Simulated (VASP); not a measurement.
# Cs2LiYCl6 (Fm-3m) in VASP: single point with r2SCAN

Aim: the single point of Cs2LiYCl6 with r2SCAN.

Everything below comes from runs of VASP 6.6.1. Logs are shortened: lines on timing, memory, paths and dates and some standing lists are left out, and cuts for length are marked.

**1. The cell of the first run**

The structure is cubic, space group Fm-3m (No. 225). The conventional cell has a = 10.655 Å, b = 10.655 Å, c = 10.655 Å, α = 90.00°, β = 90.00°, γ = 90.00°. Within 3.5 Å of Y (site symmetry m-3m) lie 6 Cl at 2.67 Å. Cl (site symmetry 4mm) has 1 Li at 2.66 Å and 1 Y at 2.67 Å within 3.5 Å. Li (site symmetry m-3m) has 6 Cl at 2.66 Å within 3.5 Å. Cs (site symmetry -43m) has 12 Cl at 3.77 Å and 4 Y at 4.61 Å and 4 Li at 4.61 Å within 4.9 Å.

**2. Single point, r2SCAN**

File POSCAR:

```
Cs2LiYCl6
1.0
    0.0000000000      5.3275900000      5.3275900000
    5.3275900000      0.0000000000      5.3275900000
    5.3275900000      5.3275900000      0.0000000000
Y Cl Li Cs
1 6 1 2
Direct
    0.0000000000      0.0000000000      0.0000000000
    0.7495400000      0.2504600000      0.2504600000
    0.2504600000      0.7495400000      0.2504600000
    0.2504600000      0.7495400000      0.7495400000
    0.7495400000      0.2504600000      0.7495400000
    0.2504600000      0.2504600000      0.7495400000
    0.7495400000      0.7495400000      0.2504600000
    0.5000000000      0.5000000000      0.5000000000
    0.2500000000      0.2500000000      0.2500000000
    0.7500000000      0.7500000000      0.7500000000
```

File INCAR.step1:

```
SYSTEM = Cs2LiYCl6
ALGO = Normal
EDIFF = 1E-4
ENCUT = 520
GGA = PE
ISMEAR = 1
LASPH = .TRUE.
LCHARG = .FALSE.
LREAL = .FALSE.
LWAVE = .TRUE.
NBANDS = 48
NELM = 100
PREC = Accurate
SIGMA = 0.0822
```

File INCAR.step2:

```
SYSTEM = Cs2LiYCl6
ALGO = Normal
EDIFF = 1E-6
ENCUT = 520
ISIF = 2
ISMEAR = 1
ISTART = 1
LASPH = .TRUE.
LCHARG = .TRUE.
LELF = .TRUE.
LMIXTAU = .TRUE.
LREAL = .FALSE.
LVHAR = .TRUE.
LWAVE = .FALSE.
METAGGA = R2SCAN
NBANDS = 48
NELM = 100
PREC = Accurate
SIGMA = 0.0822
```

File KPOINTS:

```
k-points
0
G
  4 4 4
  0 0 0
```

Potentials or basis: VASP PAW PBE potentials, release 64 (Y_sv, Cl, Li_sv, Cs_sv).

Command:

```console
$ cat potpaw_PBE.64/Y_sv/POTCAR potpaw_PBE.64/Cl/POTCAR potpaw_PBE.64/Li_sv/POTCAR potpaw_PBE.64/Cs_sv/POTCAR > POTCAR
$ cp INCAR.step1 INCAR
$ mpirun -np 1 vasp_std > vasp.out
$ cp INCAR.step2 INCAR
$ mpirun -np 1 vasp_std > vasp.out
```

OUTCAR:

```text
SYSTEM = Cs2LiYCl6
   EDIFF = 1E-6
   ENCUT = 520
   ISIF = 2
   ISMEAR = 1
   ISTART = 1
   LASPH = .TRUE.
   LREAL = .FALSE.
   METAGGA = R2SCAN
   NELM = 100
   PREC = Accurate

 ion  position               nearest neighbor table
   1  0.000  0.000  0.000-   2 2.67   3 2.67   4 2.67   5 2.67   6 2.67   7 2.67
   2  0.750  0.250  0.250-   1 2.67
   3  0.250  0.750  0.250-   1 2.67
   4  0.250  0.750  0.750-   1 2.67
   5  0.750  0.250  0.750-   1 2.67
   6  0.250  0.250  0.750-   1 2.67
   7  0.750  0.750  0.250-   1 2.67
   8  0.500  0.500  0.500-
   9  0.250  0.250  0.250-
  10  0.750  0.750  0.750-

  LATTYP: Found a face centered cubic cell.
 ALAT       =    10.6551800000

  Lattice vectors:

 A1 = (   0.0000000000,   5.3275900000,   5.3275900000)
 A2 = (   5.3275900000,   0.0000000000,   5.3275900000)
 A3 = (   5.3275900000,   5.3275900000,   0.0000000000)

Analysis of symmetry for initial positions (statically):
=====================================================================
 Subroutine PRICEL returns:
 Original cell was already a primitive cell.

 Routine SETGRP: Setting up the symmetry group for a
 face centered cubic supercell.

 Subroutine GETGRP returns: Found 48 space group operations
 (whereof 48 operations were pure point group operations)
 out of a pool of 48 trial point group operations.

The static configuration has the point symmetry O_h .

Analysis of symmetry for dynamics (positions and initial velocities):
=====================================================================
 Subroutine PRICEL returns:
 Original cell was already a primitive cell.

 Routine SETGRP: Setting up the symmetry group for a
 face centered cubic supercell.

 Subroutine GETGRP returns: Found 48 space group operations
 (whereof 48 operations were pure point group operations)
 out of a pool of 48 trial point group operations.

The dynamic configuration has the point symmetry O_h .

 Subroutine INISYM returns: Found 48 space group operations
 (whereof 48 operations are pure point group operations),
 and found     1 'primitive' translations

----------------------------------------------------------------------------------------

                                     Primitive cell

  volume of cell :     302.4283

  direct lattice vectors                    reciprocal lattice vectors
     0.000000000  5.327590000  5.327590000    -0.093851066  0.093851066  0.093851066
     5.327590000  0.000000000  5.327590000     0.093851066 -0.093851066  0.093851066
     5.327590000  5.327590000  0.000000000     0.093851066  0.093851066 -0.093851066

  length of vectors
     7.534350033  7.534350033  7.534350033     0.162554814  0.162554814  0.162554814

  position of ions in fractional coordinates (direct lattice)
     0.000000000  0.000000000  0.000000000
     0.749540000  0.250460000  0.250460000
     0.250460000  0.749540000  0.250460000
     0.250460000  0.749540000  0.749540000
     0.749540000  0.250460000  0.749540000
     0.250460000  0.250460000  0.749540000
     0.749540000  0.749540000  0.250460000
     0.500000000  0.500000000  0.500000000
     0.250000000  0.250000000  0.250000000
     0.750000000  0.750000000  0.750000000

  ion indices of the primitive-cell ions
   primitive index   ion index
                 1           1
                 2           2
                 3           3
                 4           4
                 5           5
                 6           6
                 7           7
                 8           8
                 9           9
                10          10

----------------------------------------------------------------------------------------

 KPOINTS: k-points

Automatic generation of k-mesh.
 Grid dimensions read from file:
 generate k-points for:    4    4    4

 Generating k-lattice:

  Cartesian coordinates                     Fractional coordinates (reciprocal lattice)
    -0.023462766  0.023462766  0.023462766     0.250000000  0.000000000  0.000000000
     0.023462766 -0.023462766  0.023462766     0.000000000  0.250000000  0.000000000
     0.023462766  0.023462766 -0.023462766     0.000000000  0.000000000  0.250000000

  Length of vectors
     0.040638704  0.040638704  0.040638704

  Shift w.r.t. Gamma in fractional coordinates (k-lattice)
     0.000000000  0.000000000  0.000000000

 Subroutine IBZKPT returns following result:
 ===========================================

 Found      8 irreducible k-points:

 Following reciprocal coordinates:
            Coordinates               Weight
  0.000000  0.000000  0.000000      1.000000
  0.250000  0.000000  0.000000      8.000000
  0.500000  0.000000  0.000000      4.000000
  0.250000  0.250000  0.000000      6.000000
  0.500000  0.250000  0.000000     24.000000
 -0.250000  0.250000  0.000000     12.000000
  0.500000  0.500000  0.000000      3.000000
 -0.250000  0.500000  0.250000      6.000000
   k-points           NKPTS =      8   k-points in BZ     NKDIM =      8   number of bands    NBANDS=     48
   number of dos      NEDOS =    301   number of ions     NIONS =     10
   total plane-waves  NPLWV = 175616
   dimension x,y,z NGX =    56 NGY =   56 NGZ =   56
   dimension x,y,z NGXF=   112 NGYF=  112 NGZF=  112
   ions per type =               1   6   1   2
   NGX,Y,Z   is equivalent  to a cutoff of  12.36, 12.36, 12.36 a.u.
   NGXF,Y,Z  is equivalent  to a cutoff of  24.71, 24.71, 24.71 a.u.
 SYSTEM =  Cs2LiYCl6
   PREC   = accura    normal or accurate (medium, high low for compatibility)
   ISTART =      1    job   : 0-new  1-cont  2-samecut
   ICHARG =      0    charge: 1-file 2-atom 10-const
   ISPIN  =      1    spin polarized calculation?
   LNONCOLLINEAR =      F non collinear calculations
   LSORBIT =      F    spin-orbit coupling
   LASPH  =      T    aspherical Exc in radial PAW
   ENCUT  =  520.0 eV  38.22 Ry    6.18 a.u.  14.01 14.01 14.01*2*pi/ulx,y,z
   NELM   =    100;   NELMIN=  2; NELMDL=  0     # of ELM steps
   EDIFF  = 0.1E-05   stopping-criterion for ELM
   LREAL  =      F    real-space projection
   EDIFFG = 0.1E-04   stopping-criterion for IOM
   NSW    =      0    number of steps for IOM
   IBRION =     -1    ionic relax: 0-MD 1-quasi-New 2-CG
   NFREE  =      0    steps in history (QN), initial steepest desc. (CG)
   ISIF   =      2    stress and relaxation
   ISYM   =      2    0-nonsym 1-usesym 2-fastsym
   POTIM  = 0.5000    time-step for ionic-motion
   TEBEG  =    0.0;   TEEND  =   0.0 temperature during run
   PSTRESS=    0.0 pullay stress
   NELECT =      74.0000    total number of electrons
   NUPDOWN=      -1.0000    fix difference up-down
   EMIN   =  10.00;   EMAX   =-10.00  energy-range for DOS
   EFERMI =   0.00;   METHOD = LEGACY
   ISMEAR =     1;   SIGMA  =   0.08  broadening in eV -4-tet -1-fermi 0-gaus
   EFERMI_NEDOS =   21; number of points for ismear=-14 and -15
   IALGO  =     38    algorithm
   IMIX   =      4    mixing-type and parameters
     AMIX     =   0.40;   BMIX     =  1.00
     AMIX_MAG =   1.60;   BMIX_MAG =  1.00
  volume/ion in A,a.u.               =      30.24       204.09
  Fermi-wavevector in a.u.,A,eV,Ry     =   1.023948  1.934981 14.265296  1.048470
  Thomas-Fermi vector in A             =   2.157709
   LORBIT       =      0    0 simple, 1 ext, 2 COOP (PROOUT), +10 PAW based schemes
   METAGGA = R2SCAN    functional components
   LHFCALC =     F    Hartree Fock is set to
   AEXX    =    0.0000 exact exchange contribution
   IVDW    =     0    specifies the selected vdW correction
   LEPSILON=     F    determine dielectric tensor
   LRPA    =     F    only Hartree local field effects (RPA)
 non-spin polarized calculation
 Methfessel and Paxton  Order N= 1 SIGMA  =   0.08
  energy-cutoff  :      520.00
  volume of cell :      302.43
 maximum number of plane-waves:      8164
   NGX = 29   NGY = 29   NGZ = 29

 number of electron      73.9999991 magnetization

 Free energy of the ion-electron system (eV)
  ---------------------------------------------------
  ext. energy  EPLUGINS =         0.00000000
  ---------------------------------------------------
  free energy    TOTEN  =      -133.45631267 eV

  energy without entropy =     -133.45838324  energy(sigma->0) =     -133.45700286

 E-fermi :  -0.9277     XC(G=0):  -8.4940

 val. band max:       -0.9813841531   @ k =   0.0000   0.0000   0.0000
 cond. band min:       4.4509777930   @ k =   0.0000   0.0000   0.0000
 fundamental gap:      5.4323619462
 Fermi energy:        -0.9276750469

 k-point     1 :       0.0000    0.0000    0.0000
  band No.  band energies     occupation
      1     -46.3206      2.00000
      2     -43.0887      2.00000
      3     -22.4371      2.00000
      4     -22.4371      2.00000
      5     -22.4371      2.00000
      6     -20.3164      2.00000
[... 40 lines left out ...]
     47       6.9965      0.00000
     48       6.9966      0.00000

 k-point     2 :       0.2500    0.0000    0.0000
  band No.  band energies     occupation
      1     -46.3206      2.00000
      2     -43.0887      2.00000
      3     -22.4373      2.00000
      4     -22.4371      2.00000
      5     -22.4371      2.00000
      6     -20.3136      2.00000
[... 40 lines left out ...]
     47       7.2047      0.00000
     48       7.2047      0.00000

 k-point     3 :       0.5000    0.0000    0.0000
  band No.  band energies     occupation
      1     -46.3206      2.00000
      2     -43.0887      2.00000
      3     -22.4375      2.00000
      4     -22.4371      2.00000
      5     -22.4371      2.00000
      6     -20.3080      2.00000
[... 244 lines left out ...]
     47       7.9517      0.00000
     48       8.0146      0.00000

 k-point     8 :      -0.2500    0.5000    0.2500
  band No.  band energies     occupation
      1     -46.3206      2.00000
      2     -43.0887      2.00000
      3     -22.4373      2.00000
      4     -22.4373      2.00000
      5     -22.4372      2.00000
      6     -20.3074      2.00000
[... 40 lines left out ...]
     47       7.6419      0.00000
     48       7.9668      0.00000

------------------------ aborting loop because EDIFF is reached ----------------------------------------

  FORCE on cell =-STRESS in cart. coord.  units (eV):
  Direction    XX          YY          ZZ          XY          YZ          ZX
  --------------------------------------------------------------------------------------
  -------------------------------------------------------------------------------------
  Total       -2.5404075     -2.5404075     -2.5404075     -0.0000000      0.0000000     -0.0000000
  in kB      -13.4583427    -13.4583427    -13.4583427     -0.0000000      0.0000000     -0.0000000
  external PRESSURE =     -13.4583427 kB  Pullay stress =       0.0000000 kB

 VOLUME and BASIS-vectors are now :
 -----------------------------------------------------------------------------
  energy-cutoff  :      520.00
  volume of cell :      302.43
      direct lattice vectors                 reciprocal lattice vectors
     0.000000000  5.327590000  5.327590000    -0.093851066  0.093851066  0.093851066
     5.327590000  0.000000000  5.327590000     0.093851066 -0.093851066  0.093851066
     5.327590000  5.327590000  0.000000000     0.093851066  0.093851066 -0.093851066

 POSITION                                       TOTAL-FORCE (eV/Angst)
 -----------------------------------------------------------------------------------
      0.00000      0.00000      0.00000        -0.000000     -0.000000     -0.000000
      2.66870      5.32759      5.32759        -0.170315     -0.000000     -0.000000
      5.32759      2.66870      5.32759        -0.000000     -0.170315     -0.000000
      7.98648      5.32759      5.32759         0.170315     -0.000000     -0.000000
      5.32759      7.98648      5.32759        -0.000000      0.170315     -0.000000
      5.32759      5.32759      2.66870        -0.000000     -0.000000     -0.170315
      5.32759      5.32759      7.98648        -0.000000     -0.000000      0.170315
      5.32759      5.32759      5.32759        -0.000000     -0.000000     -0.000000
      2.66379      2.66379      2.66379         0.000000     -0.000000      0.000000
      7.99138      7.99138      7.99138         0.000000     -0.000000      0.000000
 -----------------------------------------------------------------------------------
    total drift:                               -0.000000     -0.000000      0.000000

  FREE ENERGIE OF THE ION-ELECTRON SYSTEM (eV)
  ---------------------------------------------------
  free  energy   TOTEN  =      -133.4563126668 eV

  energy  without entropy=     -133.4583832392  energy(sigma->0) =     -133.45700286
```

It took 16 min on 1 thread of Intel Xeon Platinum 8259CL at 2.50GHz (Skylake/Cascade Lake), shared host; peak memory 0.54 GiB.

What came out:

* Free energy: -133.4563 eV
* Largest force: 0.170 eV/Å
* Band gap on the k mesh: 5.43 eV

Forces in eV/Å, atoms in the order of the input:
```
Y    0.000  0.000  0.000
Cl  -0.170  0.000  0.000
Cl   0.000 -0.170  0.000
Cl   0.170  0.000  0.000
Cl   0.000  0.170  0.000
Cl   0.000  0.000 -0.170
Cl   0.000  0.000  0.170
Li   0.000  0.000  0.000
Cs   0.000  0.000  0.000
Cs   0.000  0.000  0.000
```

Caveat: the cutoff is under 1.25 times the usual one of these potentials, so pressure, stress and relaxed cells hold a basis-set (Pulay) error; the PAW data sets were made with another functional, which shifts forces and pressure a little; spin-orbit coupling is left out, which moves the levels of the heavy elements. A k mesh can miss the band edges.
